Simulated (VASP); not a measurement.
# Li3Pd2 in VASP: convergence with vacuum

Aim: find how far vacuum must go before the results for Li3Pd2 settle, at r2SCAN. This setting moves, with any that are tied to it; all else stays.

Program: VASP 6.6.1. These are calculated values, not measurements. Logs are shortened: lines on timing, memory, paths and dates and some standing lists are left out, and cuts for length are marked.

## Step 1: The structure

The cell holds a slab with vacuum, 5 atoms: a = 2.767 Å, b = 2.767 Å, c = 12.298 Å, α = 90.00°, β = 90.00°, γ = 120.00°.

## Step 2: With vacuum 4

INCAR

```
SYSTEM = Li3Pd2
ALGO = Normal ; DIPOL = 0.5 0.5 0.500
EDIFF = 1E-7 ; ENCUT = 600
IDIPOL = 3 ; ISIF = 2
ISMEAR = 0 ; LASPH = .True.
LCHARG = .False. ; LDIPOL = .True.
LMIXTAU = .True. ; LREAL = .False.
LWAVE = .False. ; METAGGA = R2SCAN
NELM = 100 ; PREC = Accurate
SIGMA = 0.02
```

KPOINTS

```
k-points
0
Gamma
  11 11 1
  0 0 0
```

POSCAR

```
Li3Pd2
1.0
    2.7669990074      0.0000000000      0.0000000000
   -1.3834995037      2.3962914327      0.0000000000
    0.0000000000      0.0000000000     12.2980000000
Li Pd
3 2
Direct
    0.6666666667      0.3333333334      0.1626280696
    0.6666666667      0.3333333334      0.5000000000
    0.6666666667      0.3333333334      0.8373719304
    0.0000000000      0.0000000000      0.3313140348
    0.0000000000      0.0000000000      0.6686859652
```

Potentials or basis: VASP PAW PBE potentials, release 64 (Li_sv_GW, Pd_sv_GW).

Started as:

```sh
$ cat potpaw_PBE.64/Li_sv_GW/POTCAR potpaw_PBE.64/Pd_sv_GW/POTCAR > POTCAR
$ mpirun -np 1 vasp_std > vasp.out
```

OUTCAR:

```text
SYSTEM = Li3Pd2
   EDIFF = 1E-7
   ENCUT = 600
   ISIF = 2
   ISMEAR = 0
   LASPH = .True.
   LREAL = .False.
   METAGGA = R2SCAN
   NELM = 100
   PREC = Accurate

 Found     16 irreducible k-points:

 Following reciprocal coordinates:
            Coordinates               Weight
  0.000000  0.000000  0.000000      1.000000
  0.090909  0.000000  0.000000      6.000000
  0.181818  0.000000  0.000000      6.000000
  0.272727  0.000000  0.000000      6.000000
  0.363636  0.000000  0.000000      6.000000
  0.454545  0.000000  0.000000      6.000000
   k-points           NKPTS =     16   k-points in BZ     NKDIM =     16   number of bands    NBANDS=     27
   number of dos      NEDOS =    301   number of ions     NIONS =      5
   total plane-waves  NPLWV =  56448
   dimension x,y,z NGX =    24 NGY =   24 NGZ =   98
   dimension x,y,z NGXF=    48 NGYF=   48 NGZF=  196
   ions per type =               3   2
   NGX,Y,Z   is equivalent  to a cutoff of  14.42, 14.42, 13.25 a.u.
   NGXF,Y,Z  is equivalent  to a cutoff of  28.84, 28.84, 26.50 a.u.
 SYSTEM =  Li3Pd2
   PREC   = accura    normal or accurate (medium, high low for compatibility)
   ISTART =      0    job   : 0-new  1-cont  2-samecut
   ICHARG =      2    charge: 1-file 2-atom 10-const
   ISPIN  =      1    spin polarized calculation?
   LNONCOLLINEAR =      F non collinear calculations
   LSORBIT =      F    spin-orbit coupling
   LASPH  =      T    aspherical Exc in radial PAW
   ENCUT  =  600.0 eV  44.10 Ry    6.64 a.u.   5.53  5.53 24.56*2*pi/ulx,y,z
   NELM   =    100;   NELMIN=  2; NELMDL= -5     # of ELM steps
   EDIFF  = 0.1E-06   stopping-criterion for ELM
   LREAL  =      F    real-space projection
   EDIFFG = 0.1E-05   stopping-criterion for IOM
   NSW    =      0    number of steps for IOM
   IBRION =     -1    ionic relax: 0-MD 1-quasi-New 2-CG
   NFREE  =      0    steps in history (QN), initial steepest desc. (CG)
   ISIF   =      2    stress and relaxation
   ISYM   =      2    0-nonsym 1-usesym 2-fastsym
   POTIM  = 0.5000    time-step for ionic-motion
   TEBEG  =    0.0;   TEEND  =   0.0 temperature during run
   PSTRESS=    0.0 pullay stress
   NELECT =      45.0000    total number of electrons
   NUPDOWN=      -1.0000    fix difference up-down
   EMIN   =  10.00;   EMAX   =-10.00  energy-range for DOS
   EFERMI =   0.00;   METHOD = LEGACY
   ISMEAR =     0;   SIGMA  =   0.02  broadening in eV -4-tet -1-fermi 0-gaus
   EFERMI_NEDOS =   21; number of points for ismear=-14 and -15
   IALGO  =     38    algorithm
   IMIX   =      4    mixing-type and parameters
     AMIX     =   0.40;   BMIX     =  1.00
     AMIX_MAG =   1.60;   BMIX_MAG =  1.00
  volume/ion in A,a.u.               =      16.31       110.05
  Fermi-wavevector in a.u.,A,eV,Ry     =   1.342820  2.537563 24.533575  1.803167
  Thomas-Fermi vector in A             =   2.470944
   LORBIT       =      0    0 simple, 1 ext, 2 COOP (PROOUT), +10 PAW based schemes
   METAGGA = R2SCAN    functional components
   LHFCALC =     F    Hartree Fock is set to
   AEXX    =    0.0000 exact exchange contribution
   IVDW    =     0    specifies the selected vdW correction
   LEPSILON=     F    determine dielectric tensor
   LRPA    =     F    only Hartree local field effects (RPA)
 non-spin polarized calculation
 Gauss-broadening in eV      SIGMA  =   0.02
  energy-cutoff  :      600.00
  volume of cell :       81.54
 maximum number of plane-waves:      2797
 NGX is ok and might be reduce to    24
   NGX = 11   NGY = 11   NGZ = 49

 dipolmoment           0.000000      0.000000      0.000000 electrons x Angstroem

 number of electron      45.0000010 magnetization

 dipolmoment           0.000000      0.000000     -0.000000 electrons x Angstroem

 Free energy of the ion-electron system (eV)
  ---------------------------------------------------
  ext. energy  EPLUGINS =         0.00000000
  ---------------------------------------------------
  free energy    TOTEN  =       -56.73973971 eV

  energy without entropy =      -56.73850747  energy(sigma->0) =      -56.73912359

 E-fermi :   3.3009     XC(G=0): -10.1410

 val. band max:        3.2900245902   @ k =   0.4545   0.0000   0.0000
 cond. band min:       3.3637321602   @ k =   0.0909   0.0000   0.0000
 fundamental gap:      0.0737075699
 Fermi energy:         3.3009313279

 k-point     1 :       0.0000    0.0000    0.0000
  band No.  band energies     occupation
      1     -83.1171      2.00000
      2     -83.1171      2.00000
      3     -48.0631      2.00000
      4     -48.0606      2.00000
      5     -47.8340      2.00000
      6     -47.8340      2.00000
[... 19 lines left out ...]
     26       2.8486      2.00000
     27       5.8926      0.00000

 k-point     2 :       0.0909    0.0000    0.0000
  band No.  band energies     occupation
      1     -83.1142      2.00000
      2     -83.1142      2.00000
      3     -48.0595      2.00000
      4     -48.0570      2.00000
      5     -47.8593      2.00000
      6     -47.8592      2.00000
[... 19 lines left out ...]
     26       3.3637      0.00001
     27       6.2699      0.00000

 k-point     3 :       0.1818    0.0000    0.0000
  band No.  band energies     occupation
      1     -83.1064      2.00000
      2     -83.1063      2.00000
      3     -48.0498      2.00000
      4     -48.0477      2.00000
      5     -47.9270      2.00000
      6     -47.9269      2.00000
[... 19 lines left out ...]
     26       4.0724      0.00000
     27       7.2819      0.00000

 k-point     4 :       0.2727    0.0000    0.0000
  band No.  band energies     occupation
      1     -83.0961      2.00000
      2     -83.0960      2.00000
      3     -48.0372      2.00000
      4     -48.0357      2.00000
      5     -48.0153      2.00000
      6     -48.0150      2.00000
[... 19 lines left out ...]
     26       5.0857      0.00000
     27       8.6984      0.00000

 k-point     5 :       0.3636    0.0000    0.0000
  band No.  band energies     occupation
      1     -83.0866      2.00000
      2     -83.0866      2.00000
      3     -48.0957      2.00000
      4     -48.0954      2.00000
      5     -48.0256      2.00000
      6     -48.0245      2.00000
[... 19 lines left out ...]
     26       6.2023      0.00000
     27       9.4999      0.00000

 k-point     6 :       0.4545    0.0000    0.0000
  band No.  band energies     occupation
      1     -83.0810      2.00000
      2     -83.0809      2.00000
      3     -48.1431      2.00000
      4     -48.1426      2.00000
      5     -48.0186      2.00000
      6     -48.0178      2.00000
[... 19 lines left out ...]
     26       6.9499      0.00000
     27       8.1238      0.00000

 [... further k-points ...]

------------------------ aborting loop because EDIFF is reached ----------------------------------------

 vacuum level on the upper side and lower side of the slab       (xc-potential included)        -5.687        -5.687

  FORCE on cell =-STRESS in cart. coord.  units (eV):
  Direction    XX          YY          ZZ          XY          YZ          ZX
  --------------------------------------------------------------------------------------
  -------------------------------------------------------------------------------------
  Total        1.2859972      1.2859972     -3.0355939     -0.0000000      0.0000000      0.0000000
  in kB       25.2678035     25.2678035    -59.6445986     -0.0000000      0.0000000      0.0000000
  external PRESSURE =      -3.0363305 kB  Pullay stress =       0.0000000 kB

 VOLUME and BASIS-vectors are now :
 -----------------------------------------------------------------------------
  energy-cutoff  :      600.00
  volume of cell :       81.54
      direct lattice vectors                 reciprocal lattice vectors
     2.766999007  0.000000000  0.000000000     0.361402370  0.208655756  0.000000000
    -1.383499504  2.396291433  0.000000000     0.000000000  0.417311512  0.000000000
     0.000000000  0.000000000 12.298000000     0.000000000  0.000000000  0.081314035

 POSITION                                       TOTAL-FORCE (eV/Angst)
 -----------------------------------------------------------------------------------
      1.38350      0.79876      2.00000         0.000000     -0.000000      0.001926
      1.38350      0.79876      6.14900        -0.000000     -0.000000      0.000000
      1.38350      0.79876     10.29800        -0.000000     -0.000000     -0.001926
      0.00000      0.00000      4.07450         0.000000      0.000000     -0.279506
      0.00000      0.00000      8.22350         0.000000     -0.000000      0.279506
 -----------------------------------------------------------------------------------
    total drift:                                0.000000     -0.000000      0.000000

  FREE ENERGIE OF THE ION-ELECTRON SYSTEM (eV)
  ---------------------------------------------------
  free  energy   TOTEN  =       -56.7397397136 eV

  energy  without entropy=      -56.7385074705  energy(sigma->0) =      -56.73912359

 vacuum level on the upper side and lower side of the slab         1.165         1.165
```

It took 7 min on 1 thread of Intel Xeon Platinum 8488C (Sapphire Rapids), shared host; peak memory 0.28 GiB.

What came out:

```yaml
Free_energy: -56.7397 eV
Largest_force: 0.280 eV/Å
Band_gap_on_the_k_mesh: none (metal or under the smearing width)
```

## Step 3: With vacuum 6

INCAR is that of step 2.

KPOINTS is that of step 2.

POSCAR

```
Li3Pd2
1.0
    2.7669990074      0.0000000000      0.0000000000
   -1.3834995037      2.3962914327      0.0000000000
    0.0000000000      0.0000000000     14.2980000000
Li Pd
3 2
Direct
    0.6666666667      0.3333333334      0.2098195552
    0.6666666667      0.3333333334      0.5000000000
    0.6666666667      0.3333333334      0.7901804448
    0.0000000000      0.0000000000      0.3549097776
    0.0000000000      0.0000000000      0.6450902224
```

Potentials or basis: VASP PAW PBE potentials, release 64 (Li_sv_GW, Pd_sv_GW).

Started as:

```sh
$ cat potpaw_PBE.64/Li_sv_GW/POTCAR potpaw_PBE.64/Pd_sv_GW/POTCAR > POTCAR
$ mpirun -np 1 vasp_std > vasp.out
```

It took 8 min on 1 thread of Intel Xeon Platinum 8488C (Sapphire Rapids), shared host; peak memory 0.31 GiB.

Results:

```
Free energy            : -56.4977 eV
Largest force          : 0.339 eV/Å
Band gap on the k mesh : none (metal or under the smearing width)
```

## Step 4: With vacuum 8

INCAR is that of step 3.

KPOINTS is that of step 3.

POSCAR

```
Li3Pd2
1.0
    2.7669990074      0.0000000000      0.0000000000
   -1.3834995037      2.3962914327      0.0000000000
    0.0000000000      0.0000000000     16.2980000000
Li Pd
3 2
Direct
    0.6666666667      0.3333333334      0.2454288870
    0.6666666667      0.3333333334      0.5000000000
    0.6666666667      0.3333333334      0.7545711130
    0.0000000000      0.0000000000      0.3727144435
    0.0000000000      0.0000000000      0.6272855565
```

Started as:

```sh
$ cat potpaw_PBE.64/Li_sv_GW/POTCAR potpaw_PBE.64/Pd_sv_GW/POTCAR > POTCAR
$ mpirun -np 1 vasp_std > vasp.out
```

Wall time 11 min (1 thread of Intel Xeon Platinum 8488C (Sapphire Rapids), shared host); peak memory 0.35 GiB.

What came out:

```
Free energy            : -56.4801 eV
Largest force          : 0.336 eV/Å
Band gap on the k mesh : none (metal or under the smearing width)
```

## Step 5: With vacuum 10

INCAR is that of step 4.

KPOINTS is that of step 4.

POSCAR

```
Li3Pd2
1.0
    2.7669990074      0.0000000000      0.0000000000
   -1.3834995037      2.3962914327      0.0000000000
    0.0000000000      0.0000000000     18.2980000000
Li Pd
3 2
Direct
    0.6666666667      0.3333333334      0.2732539075
    0.6666666667      0.3333333334      0.5000000000
    0.6666666667      0.3333333334      0.7267460925
    0.0000000000      0.0000000000      0.3866269538
    0.0000000000      0.0000000000      0.6133730462
```

Started as:

```sh
$ cat potpaw_PBE.64/Li_sv_GW/POTCAR potpaw_PBE.64/Pd_sv_GW/POTCAR > POTCAR
$ mpirun -np 1 vasp_std > vasp.out
```

It took 15 min on 1 thread of Intel Xeon Platinum 8488C (Sapphire Rapids), shared host.

The calculation hadn't finished when its time ran out.

## Step 6: With vacuum 12

INCAR is that of step 5.

KPOINTS is that of step 5.

POSCAR

```
Li3Pd2
1.0
    2.7669990074      0.0000000000      0.0000000000
   -1.3834995037      2.3962914327      0.0000000000
    0.0000000000      0.0000000000     20.2980000000
Li Pd
3 2
Direct
    0.6666666667      0.3333333334      0.2955956252
    0.6666666667      0.3333333334      0.5000000000
    0.6666666667      0.3333333334      0.7044043748
    0.0000000000      0.0000000000      0.3977978126
    0.0000000000      0.0000000000      0.6022021874
```

Potentials or basis: VASP PAW PBE potentials, release 64 (Li_sv_GW, Pd_sv_GW).

Started as:

```sh
$ cat potpaw_PBE.64/Li_sv_GW/POTCAR potpaw_PBE.64/Pd_sv_GW/POTCAR > POTCAR
$ mpirun -np 1 vasp_std > vasp.out
```

It took 16 min on 1 thread of Intel Xeon Platinum 8488C (Sapphire Rapids), shared host.

The run was cut off at its time limit.

## Step 7: Result

```tsv
vacuum	energy less the tightest run, at zero smearing (meV/atom)	largest force (eV/Å)	SCF cycles	CPU time (s)	peak memory (GiB)
4	-51.88	0.280	57	420	0.28
6	-3.51	0.339	57	480	0.31
8	0.00	0.336	69	670	0.35
10	timed out after 920 s	-	-	-	-
12	timed out after 930 s	-	-	-	-
```

Against the tightest run, the largest force stays within 0.005 eV/Å from 6 on. Not settled before the last step: the energy (to 1 meV/atom). The tightest run that finished is the yardstick and may itself not be fully converged.

Caveats: the PAW data sets were made with another functional, which shifts forces and pressure a little.
